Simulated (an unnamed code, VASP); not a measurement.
# Cross-check of Al2O3 (Corundum) between VASP and the unnamed code

Aim: how closely do two programs agree when they are given the same cell, functional and k mesh? The cell is taken from a series of runs on this material, whose earlier steps may have relaxed, scaled, displaced or heated it; both programs get it as it stands.

Calculated with the unnamed code; plane waves, with VASP 6.6.1 beside it; PBE.

## Step 1: Set-up

It takes space group R-3c (No. 167, trigonal). Conventional cell: a = 4.663 Å, b = 4.663 Å, c = 12.730 Å, α = 90.00°, β = 90.00°, γ = 120.00°. Al has 6 O at 1.82 to 1.93 Å nearest. Nearest to O lie 4 Al at 1.82 to 1.93 Å. Farther neighbours and most contacts between anions are not listed.

## Step 2: VASP: single point, PBE, pair 1

With cell and atoms fixed, the geometry can't cause a difference; cores, projectors, grids and the points listed under the comparison can.

Lines of VASP's logs that name or quote its potential files are left out.

INCAR

```
SYSTEM = Al2O3
PREC = Accurate
ENCUT = 520
EDIFF = 1E-06
NELM = 120
ISMEAR = 0
SIGMA = 0.01
LREAL = .FALSE.
ALGO = Normal
GGA = PE
NBANDS = 34
LORBIT = 11
LWAVE = .FALSE.
LCHARG = .FALSE.
ISIF = 2
LASPH = .TRUE.
GGA_COMPAT = .FALSE.
EFERMI = MIDGAP
KPAR = 2
```

POSCAR

```
Al2O3
1.0
    2.3316598353      1.3461844335      4.2434364115
   -2.3316598353      1.3461844335      4.2434364115
    0.0000000000     -2.6923688671      4.2434364115
Al O
4 6
Direct
    0.8521600000      0.8521600000      0.8521600000
    0.6478400000      0.6478400000      0.6478400000
    0.1478400000      0.1478400000      0.1478400000
    0.3521600000      0.3521600000      0.3521600000
    0.0566800000      0.7500000000      0.4433200000
    0.7500000000      0.4433200000      0.0566800000
    0.4433200000      0.0566800000      0.7500000000
    0.9433200000      0.2500000000      0.5566800000
    0.2500000000      0.5566800000      0.9433200000
    0.5566800000      0.9433200000      0.2500000000
```

KPOINTS

```
Automatic mesh
0
Gamma
6 6 6
0 0 0
```

Potentials, in the order of the species: Al and O (PBE family, release 64).

The run is started by

```
$ mpirun -np 2 vasp_std
```

Numbers of over 12 decimals in the logs are rounded to 6 here.

The log of the run:

```text
[banner, memory and clock lines left out]
running    2 mpi-ranks, on    1 nodes
 distrk:  each k-point on    1 cores,    2 groups
 distr:  one band on    1 cores,    1 groups

 POSCAR found type information on POSCAR AlO
 POSCAR found :  2 types and      10 ions
 LDA part: xc-table for (Slater+PW92), standard interpolation
 POSCAR, INCAR and KPOINTS ok, starting setup
 FFT: planning ... GRIDC
 FFT: planning ... GRID_SOFT
 FFT: planning ... GRID
 WAVECAR not read
 entering main loop
       N       E                     dE             d eps       ncg     rms          rms(c)
DAV:   1     0.228622759375E+03    0.22862E+03   -0.25651E+04  2176   0.135E+03
DAV:   2    -0.706767196053E+02   -0.29930E+03   -0.29043E+03  2784   0.295E+02
DAV:   3    -0.824683827744E+02   -0.11792E+02   -0.11756E+02  2792   0.603E+01
DAV:   4    -0.825546068707E+02   -0.86224E-01   -0.86185E-01  2688   0.597E+00
DAV:   5    -0.825556336048E+02   -0.10267E-02   -0.10266E-02  2742   0.649E-01    0.181E+01
DAV:   6    -0.741891559230E+02    0.83665E+01   -0.29240E+01  2652   0.295E+01    0.623E+00
DAV:   7    -0.742142096384E+02   -0.25054E-01   -0.10355E+00  2686   0.507E+00    0.334E+00
DAV:   8    -0.742343894217E+02   -0.20180E-01   -0.85765E-02  2606   0.224E+00    0.712E-01
DAV:   9    -0.742380358825E+02   -0.36465E-02   -0.25151E-02  2774   0.884E-01    0.332E-01
DAV:  10    -0.742385427079E+02   -0.50683E-03   -0.64635E-04  2438   0.158E-01    0.725E-02
DAV:  11    -0.742385223794E+02    0.20329E-04   -0.31322E-04  2710   0.102E-01    0.237E-02
DAV:  12    -0.742385246415E+02   -0.22621E-05   -0.15314E-05  2548   0.243E-02    0.455E-03
DAV:  13    -0.742385244057E+02    0.23577E-06   -0.19082E-06  1942   0.809E-03
   1 F= -.74238524E+02 E0= -.74238524E+02  d E =0.000000E+00
```

Hardware: 2 MPI ranks of Intel Xeon Platinum 8481C at 2.70GHz (Sapphire Rapids), shared host.

From OUTCAR (step 2):

```text
ion  position               nearest neighbor table
   1  0.852  0.852  0.852-   8 1.82  10 1.82   9 1.82   6 1.93   5 1.93   7 1.93   2 2.60   3 2.73
                             3 2.73   3 2.73   2 3.15   2 3.15   2 3.15
   2  0.648  0.648  0.648-   9 1.82  10 1.82   8 1.82   5 1.93   6 1.93   7 1.93   1 2.60   4 2.73
                             4 2.73   4 2.73   1 3.15   1 3.15   1 3.15
   3  0.148  0.148  0.148-   5 1.82   7 1.82   6 1.82   9 1.93   8 1.93  10 1.93   4 2.60   1 2.73
                             1 2.73   1 2.73   4 3.15   4 3.15   4 3.15
   4  0.352  0.352  0.352-   6 1.82   7 1.82   5 1.82   8 1.93   9 1.93  10 1.93   3 2.60   2 2.73
                             2 2.73   2 2.73   3 3.15   3 3.15   3 3.15
   5  0.057  0.750  0.443-   3 1.82   4 1.82   2 1.93   1 1.93
   6  0.750  0.443  0.057-   4 1.82   3 1.82   1 1.93   2 1.93
   7  0.443  0.057  0.750-   3 1.82   4 1.82   1 1.93   2 1.93
   8  0.943  0.250  0.557-   1 1.82   2 1.82   4 1.93   3 1.93
   9  0.250  0.557  0.943-   2 1.82   1 1.82   3 1.93   4 1.93
  10  0.557  0.943  0.250-   1 1.82   2 1.82   3 1.93   4 1.93

  LATTYP: Found a trigonal (rhomboedric) cell.
 ALAT       =     5.0254952686
 COS(alpha) =     0.5694707703

 Subroutine GETGRP returns: Found 12 space group operations
 (whereof  6 operations were pure point group operations)

The static configuration has the point symmetry S_6 .
 The point group associated with its full space group is D_3d.

 Found     32 irreducible k-points:

   k-points           NKPTS =     32   k-points in BZ     NKDIM =     32   number of bands    NBANDS=     34

   dimension x,y,z NGX =    40 NGY =   40 NGZ =   40
   dimension x,y,z NGXF=    80 NGYF=   80 NGZF=   80

   ENCUT  =  520.0 eV  38.22 Ry    6.18 a.u.   9.34  9.34  9.34*2*pi/ulx,y,z

   NELECT =      48.0000    total number of electrons

 k-points in reciprocal lattice and weights: Automatic mesh
   0.00000000  0.00000000  0.00000000       0.005
   0.16666667  0.00000000  0.00000000       0.028
   0.33333333 -0.00000000  0.00000000       0.028
   0.50000000 -0.00000000  0.00000000       0.014
   0.16666667  0.16666667  0.00000000       0.028
   0.33333333  0.16666667  0.00000000       0.056
   0.50000000  0.16666667  0.00000000       0.056
  -0.33333333  0.16666667 -0.00000000       0.056
  -0.16666667  0.16666667  0.00000000       0.028
[...]
-0.33333333  0.50000000  0.33333333       0.028
   0.50000000  0.50000000  0.50000000       0.005

 average (electrostatic) potential at core
       1 -70.4844       2 -70.4844       3 -70.4844       4 -70.4844       5 -66.3512
       6 -66.3512       7 -66.3512       8 -66.3512       9 -66.3512      10 -66.3512

 E-fermi :  10.3736

 k-point     1 :       0.0000    0.0000    0.0000
  band No.  band energies     occupation
    ...
     20       6.2949      2.00000
     21       6.2949      2.00000
     22       6.8097      2.00000
     23       6.8097      2.00000
     24       6.8666      2.00000
     25      13.8806      0.00000
     26      16.4886      0.00000
     27      18.4094      0.00000
     28      18.9466      0.00000
     29      18.9466      0.00000
    ...

 k-point     2 :       0.1667    0.0000    0.0000
  band No.  band energies     occupation
    ...
     20       5.9311      2.00000
     21       6.0944      2.00000
     22       6.4812      2.00000
     23       6.7615      2.00000
     24       6.8027      2.00000
     25      14.4985      0.00000
     26      17.0196      0.00000
     27      17.8837      0.00000
     28      18.5933      0.00000
     29      18.7125      0.00000
    ...

 k-point     3 :       0.3333   -0.0000    0.0000
  band No.  band energies     occupation
    ...
     20       5.4060      2.00000
     21       5.9341      2.00000
     22       6.2504      2.00000
     23       6.5932      2.00000
     24       6.6479      2.00000
     25      15.7952      0.00000
     26      17.2957      0.00000
     27      17.5470      0.00000
     28      18.1075      0.00000
     29      18.2557      0.00000
    ...

  Total       13.0260507     13.0260507     12.0120493     -0.0000000     -0.0000000      0.0000000
  in kB      261.1467594    261.1467593    240.8180217     -0.0000000     -0.0000000      0.0000000
  external PRESSURE =     254.3705135 kB  Pullay stress =       0.0000000 kB

  energy-cutoff  :      520.00
  volume of cell :       79.92
      direct lattice vectors                 reciprocal lattice vectors
     2.331659835  1.346184433  4.243436412     0.214439513  0.123806711  0.078552687
    -2.331659835  1.346184433  4.243436412    -0.214439513  0.123806711  0.078552687
     0.000000000 -2.692368867  4.243436412     0.000000000 -0.247613421  0.078552687

 POSITION                                       TOTAL-FORCE (eV/Angst)
 -----------------------------------------------------------------------------------
      0.00000     -0.00000     10.84826         0.000000      0.000000     -0.072586
      0.00000     -0.00000      8.24720         0.000000     -0.000000      0.072586
      0.00000     -0.00000      1.88205         0.000000     -0.000000      0.072586
      0.00000     -0.00000      4.48311         0.000000      0.000000     -0.072586
     -1.61659     -0.10764      5.30430         0.018247      0.031605      0.000000
      0.71507      1.45383      5.30430         0.018247     -0.031605      0.000000
      0.90151     -1.34618      5.30430        -0.036495     -0.000000     -0.000000
      1.61659      0.10764      7.42601        -0.018247     -0.031605      0.000000
     -0.71507     -1.45383      7.42601        -0.018247      0.031605      0.000000
     -0.90151      1.34618      7.42601         0.036495      0.000000     -0.000000
 -----------------------------------------------------------------------------------
    total drift:                               -0.000000      0.000000     -0.000000

  FREE ENERGIE OF THE ION-ELECTRON SYSTEM (eV)
  ---------------------------------------------------
  free  energy   TOTEN  =       -74.2385244057 eV

  energy  without entropy=      -74.2385244057  energy(sigma->0) =      -74.23852441

 total charge
# of ion       s       p       d       tot
------------------------------------------
    1        0.323   0.439   0.000   0.762
    2        0.323   0.439   0.000   0.762
    3        0.323   0.439   0.000   0.762
    4        0.323   0.439   0.000   0.762
    5        1.551   3.692   0.000   5.243
    6        1.551   3.692   0.000   5.243
    7        1.551   3.692   0.000   5.243
    8        1.551   3.692   0.000   5.243
    9        1.551   3.692   0.000   5.243
   10        1.551   3.692   0.000   5.243
--------------------------------------------------
tot         10.599  23.906   0.000  34.505

[... 3 further parts left out ...]
```

The run ends at a pressure of 25.44 GPa, with forces up to 0.073 eV/Å.

## Step 3: unnamed code: single point, PBE, pair 1

The unnamed code runs on its default PAW (the set named soft_2) files.

The same cell, functional and mesh now go to the unnamed code, which takes its cutoff from its data sets.

input.yaml

```yaml
crystal:
  lattice:
    - [2.3316598353, 1.3461844335, 4.2434364115]
    - [-2.3316598353, 1.3461844335, 4.2434364115]
    - [0.0, -2.6923688671, 4.2434364115]
  atoms:
    - { symbol: Al, position: [0.85216, 0.85216, 0.85216] }
    - { symbol: Al, position: [0.64784, 0.64784, 0.64784] }
    - { symbol: Al, position: [0.14784, 0.14784, 0.14784] }
    - { symbol: Al, position: [0.35216, 0.35216, 0.35216] }
    - { symbol: O, position: [0.05668, 0.75, 0.44332] }
    - { symbol: O, position: [0.75, 0.44332, 0.05668] }
    - { symbol: O, position: [0.44332, 0.05668, 0.75] }
    - { symbol: O, position: [0.94332, 0.25, 0.55668] }
    - { symbol: O, position: [0.25, 0.55668, 0.94332] }
    - { symbol: O, position: [0.55668, 0.94332, 0.25] }
kpoints:
  mp_grid: { grid: [6, 6, 6] }
scf:
  occupations: { method: fixed }
hamiltonian:
  xc: pbe
  pseudopotentials: { kind: paw }
output:
  optics:
    e_range: [0, 14]
    de: 0.05
    sigma: 0.1
    nscf_kmesh: { grid: [6, 6, 6] }
    bands: { spectra_wanted_up_to: 14 }
```

The run is started by

```
$ dft run input.yaml --threads 4 --pin off --max-ram 8192MiB --backend cpu --events-out ev --progress --plain --runs-dir out
```

The log of the run:

```text
Engine: dft, x86_64-unknown-linux-gnu
Pseudopotentials: kind: paw
Pseudopotential: Al, paw, valence charge 3, recommended cutoff 420 eV (normal), Al.paw
Pseudopotential: O, paw, valence charge 6, recommended cutoff 420 eV (normal), O.paw
Functional definition: PBE
  parameter kappa = 0.804
  parameter beta = 0.066725
  exchange = pbe_x(kappa = kappa, mu = beta*pi^2/3)
  correlation = pbe_c(beta = beta)
Crystal: 10 atoms, lattice volume = 79.917 Å³
Basis set: ecut = 420 eV, 1593 PW (Γ)
Bands: 34, of which v1, the nominal top of the filled ones, is band 24 counted from 1 (23 counted from 0)
Symmetry: 12 space group operations
Space group: R-3c (ITA 167), of the structure as read, at distance tolerance 4.3e-5 Å
k-points: 32 of 216
Non-local potential: Al, projectors of the file, l = 0: 2, l = 1: 2, l = 2: 1
Non-local potential: O, projectors of the file, l = 0: 2, l = 1: 2, l = 2: 1
PAW form: soft (Blöchl's): semilocal exchange-correlation on the pseudo side does not see the compensation charge
PAW one-centre angular grid: Al, 110 points (default); XC on 64 Gauss nodes
PAW one-centre angular grid: O, 110 points (default); XC on 64 Gauss nodes
Initial density: superposition of atomic densities (neutral atoms: chi_scale 0, normalization atom), corrected by the library's trained network
Initial wavefunctions: pseudopotential atomic-orbital guess
Functional: x = pbe(κ = 0.804, μ = 0.219515), c = pbe(β = 0.066725)
SCF iter   1: F=—  HF=-5569.040592 eV  |F-HF|=—  |Δ(HF+E_count)|=         —  Δρ=1.84e-3  dr2=1.13e-3  ethr=1.77e-3  ⟨swp⟩=5.2  Hψ=4441  notcnv=0  defer=225
preconditioner: auto → none  [insulator: Δε(μ)=7.003 eV  Ē_g=18.380 eV  n_scr=14 (ndim 8)  ℏωp=28.8 eV  f_vac=0.000  ε∞_Penn≈3.5]
SCF iter   2: F=—  HF=-5569.041809 eV  |F-HF|=—  |Δ(HF+E_count)|=   1.22e-3  Δρ=8.73e-4  dr2=1.63e-4  ethr=2.35e-6  ⟨swp⟩=2.5  Hψ=2198  notcnv=0  defer=256
SCF iter   3: F=—  HF=-5569.042249 eV  |F-HF|=—  |Δ(HF+E_count)|=   4.41e-4  Δρ=4.18e-4  dr2=3.52e-5  ethr=3.40e-7  ⟨swp⟩=2.0  Hψ=1600  notcnv=0  defer=254
SCF iter   4: F=—  HF=-5569.042412 eV  |F-HF|=—  |Δ(HF+E_count)|=   1.63e-4  Δρ=3.78e-5  dr2=4.34e-7  ethr=7.32e-8  ⟨swp⟩=2.0  Hψ=1792  notcnv=0  defer=246
SCF iter   5: F=—  HF=-5569.042414 eV  |F-HF|=—  |Δ(HF+E_count)|=   2.11e-6  Δρ=1.02e-5  dr2=2.89e-8  ethr=9.04e-10  ⟨swp⟩=2.0  Hψ=1732  notcnv=0  defer=176
SCF iter   6: F=—  HF=-5569.042414 eV  |F-HF|=—  |Δ(HF+E_count)|=   7.68e-8  Δρ=7.62e-7  dr2=2.24e-10  ethr=6.01e-11  ⟨swp⟩=2.0  Hψ=1716  notcnv=0  defer=176
SCF iter   7: F=-5569.042414 eV  HF=-5569.042414 eV  |F-HF|=8.19e-12  |Δ(HF+E_count)|=  3.80e-10  Δρ=1.42e-7  dr2=9.33e-12  ethr=1.00e-12  ⟨swp⟩=11.1  Hψ=6443  notcnv=0
SCF 1 converged in 7 iterations: F = -5569.042414 eV  dr2 = 9.33e-12
  greatest PAW one-centre occupation: 0.862 electrons in one spin orbital (limit 2), on the O atom at site 8 (counted from 0), in its partial waves of l = 0
NSCF: frozen V_eff on 32 k-points
NSCF: frozen V_eff on 1 k-points
[...]
output.optics: what the bands over the 54 summed would add to eps1, eps2 and the energy-loss function is held between a lower and an upper bound (7 Lanczos steps). eps1, eps2 and their loss function (loss_summed_bands) are given on every row as the summed bands alone make them. Along an axis, on a row where the two bounds hold the loss function to about 1 % of the greater of itself and 0.5 % of |1/eps|, its cell (loss_completed) is given, with the completed eps1 and eps2 that it is formed of (a cell that is left empty reads nan in the table and null in the record). The two bounds hold it so along every axis on all 281 rows up to 14.000 eV. [rest of the remark cut]
SCF converged after 7 iterations
Free energy (F): -5569.042414 eV
Harris-Foulkes:  -5569.042414 eV  (|F-HF|=8.19e-12)
Internal energy: -5569.042414 eV  (E = F + TS)
E sigma→0 (E₀):  -5569.042414 eV
Fermi energy:    8.579857 eV
--- Per-component energies (eV) ---
  E_band       = 97.236263
  E_kinetic    = 1198.785005
  E_local      = -1920.206254  (includes V_loc(G=0)·N_el)
  E_nonlocal   = 327.253236
  E_hartree    = 715.115521
  E_xc         = -617.523832
  E_vxc        = -702.224517  (∫ρ·V_xc dr)
  E_paw        = -2824.783763  (= ΣΔE_a)
  E_vpaw       = -236.617449  (= ΣTr[D̂ρ^β])
  E_aug_tail   = 0.015274  (compensation charges beyond the density's cutoff)
  E_ewald      = -2447.697601
  E_smearing   = -0.000000  (= −TS)
  E_closure    = -0.000000  (closes the sum)
  Σ components = -5569.042414   (vs F -5569.042414, Δ=0.00e0)
--- Band table (eV; the first three rows and the last of 32) ---
  k-point 0: bands = [... 20 lower, 8.0060, 8.5232, 8.5232, 8.5799, 15.5900, 18.2213, 20.1506, 20.6785, ... 6 higher]
  k-point 1: bands = [... 20 lower, 7.8069, 8.1930, 8.4745, 8.5154, 16.2075, 18.7494, 19.6224, 20.3104, ... 6 higher]
  k-point 2: bands = [... 20 lower, 7.6476, 7.9623, 8.3058, 8.3602, 17.5040, 19.0323, 19.2711, 19.8253, ... 6 higher]
  k-point 31: bands = [... 20 lower, 8.1487, 8.1487, 8.1487, 8.1487, 17.9241, 17.9241, 20.2212, 20.2212, ... 6 higher]
```

Wall time 30 s (4 threads of Intel Xeon at 2.70GHz, shared host); peak memory 1.1 GiB.

In the SCF lines HF is the Harris–Foulkes energy and dr2 the Hartree energy of the density residual, in eV; the loop may stop once dr2 is under the threshold and the program's other checks hold. Hψ counts applications of the Hamiltonian.

## Step 4: Comparison

Known differences besides the potentials themselves: fixed occupations in the unnamed code, narrow Gaussian smearing in VASP; the cutoff is 420 eV in the unnamed code and 520 eV in VASP. Total energies have different zeros and are not compared.

The two programs side by side:

| quantity | unnamed code | VASP | difference |
| --- | --- | --- | --- |
| gap on the k mesh (eV) | 7.010 | 7.014 | -0.004 |

A gap on the mesh is an upper bound, since the band edges may lie between its points.

## Step 5: VASP: single point, PBE, pair 2

With cell and atoms fixed, the geometry can't cause a difference; cores, projectors, grids and the points listed under the comparison can. The cell compared in this pair holds 81.62 Å³, against 79.92 Å³ for the pair before.

INCAR is that of step 2.

POSCAR, as its differences from that of step 2:

```diff
@@ -2,5 +2,5 @@
 1.0
-    2.3316598353      1.3461844335      4.2434364115
-   -2.3316598353      1.3461844335      4.2434364115
-    0.0000000000     -2.6923688671      4.2434364115
+    2.3480805160      1.3556649179      4.2733207511
+   -2.3480805160      1.3556649179      4.2733207511
+    0.0000000000     -2.7113298360      4.2733207511
 Al O
```

KPOINTS is that of step 2.

The run is started by

```
$ mpirun -np 2 vasp_std
```

The log of the run:

```text
[... set-up lines as in an earlier step ...]
 entering main loop
       N       E                     dE             d eps       ncg     rms          rms(c)
DAV:   1     0.233009275086E+03    0.23301E+03   -0.25717E+04  2176   0.135E+03
DAV:   2    -0.703179659452E+02   -0.30333E+03   -0.29393E+03  2782   0.296E+02
DAV:   3    -0.826019895945E+02   -0.12284E+02   -0.12244E+02  2788   0.613E+01
DAV:   4    -0.826946789962E+02   -0.92689E-01   -0.92643E-01  2680   0.614E+00
[...]
DAV:  11    -0.744753254351E+02    0.24188E-04   -0.32118E-04  2728   0.103E-01    0.229E-02
DAV:  12    -0.744753277149E+02   -0.22798E-05   -0.16959E-05  2546   0.253E-02    0.484E-03
DAV:  13    -0.744753274013E+02    0.31360E-06   -0.22030E-06  1952   0.862E-03
   1 F= -.74475327E+02 E0= -.74475327E+02  d E =0.000000E+00
```

Hardware: 2 MPI ranks of Intel Xeon Platinum 8481C at 2.70GHz (Sapphire Rapids), shared host.

Parts of OUTCAR (step 5):

```text
  Total        9.8055617      9.8055617      9.0321924      0.0000000     -0.0000000      0.0000000
  in kB      192.4868098    192.4868098    177.3052831      0.0000000     -0.0000000      0.0000000
  external PRESSURE =     187.4263009 kB  Pullay stress =       0.0000000 kB

 POSITION                                       TOTAL-FORCE (eV/Angst)
 -----------------------------------------------------------------------------------
      0.00000     -0.00000     10.92466         0.000000      0.000000     -0.055237
      0.00000     -0.00000      8.30528         0.000000     -0.000000      0.055237
      0.00000     -0.00000      1.89530         0.000000     -0.000000      0.055237
      0.00000     -0.00000      4.51468         0.000000      0.000000     -0.055237
     -1.62797     -0.10840      5.34165         0.007161      0.012403     -0.000000
      0.72011      1.46406      5.34165         0.007161     -0.012403     -0.000000
      0.90786     -1.35566      5.34165        -0.014322     -0.000000     -0.000000
      1.62797      0.10840      7.47831        -0.007161     -0.012403     -0.000000
     -0.72011     -1.46406      7.47831        -0.007161      0.012403     -0.000000
     -0.90786      1.35566      7.47831         0.014322     -0.000000     -0.000000
 -----------------------------------------------------------------------------------
    total drift:                               -0.000000      0.000000     -0.000000

  FREE ENERGIE OF THE ION-ELECTRON SYSTEM (eV)
  ---------------------------------------------------
  free  energy   TOTEN  =       -74.4753274013 eV

  energy  without entropy=      -74.4753274013  energy(sigma->0) =      -74.47532740

[... 1 part as in an earlier step ...]

[... 2 further parts left out ...]
[key lines of the parts left out:]
E-fermi :   9.9849
```

The run ends at a pressure of 18.74 GPa, with forces up to 0.055 eV/Å.

(Part 1 of 2 ends here.)

[Lines on the potential files, build, host, timing and source positions are cut from VASP's logs without a mark.]

[Logs are printed without paths, hosts, clocks, repeated set-up lines and the standing remarks that a program may print on its own settings, such as how far it seeks lower states.]

[Hosts, paths, dates, database ids (printed as entryN), source tags and the programs' standing remarks are cut or masked in the printed files.]

[VASP runs that did not converge can be left out without a line of their own.]
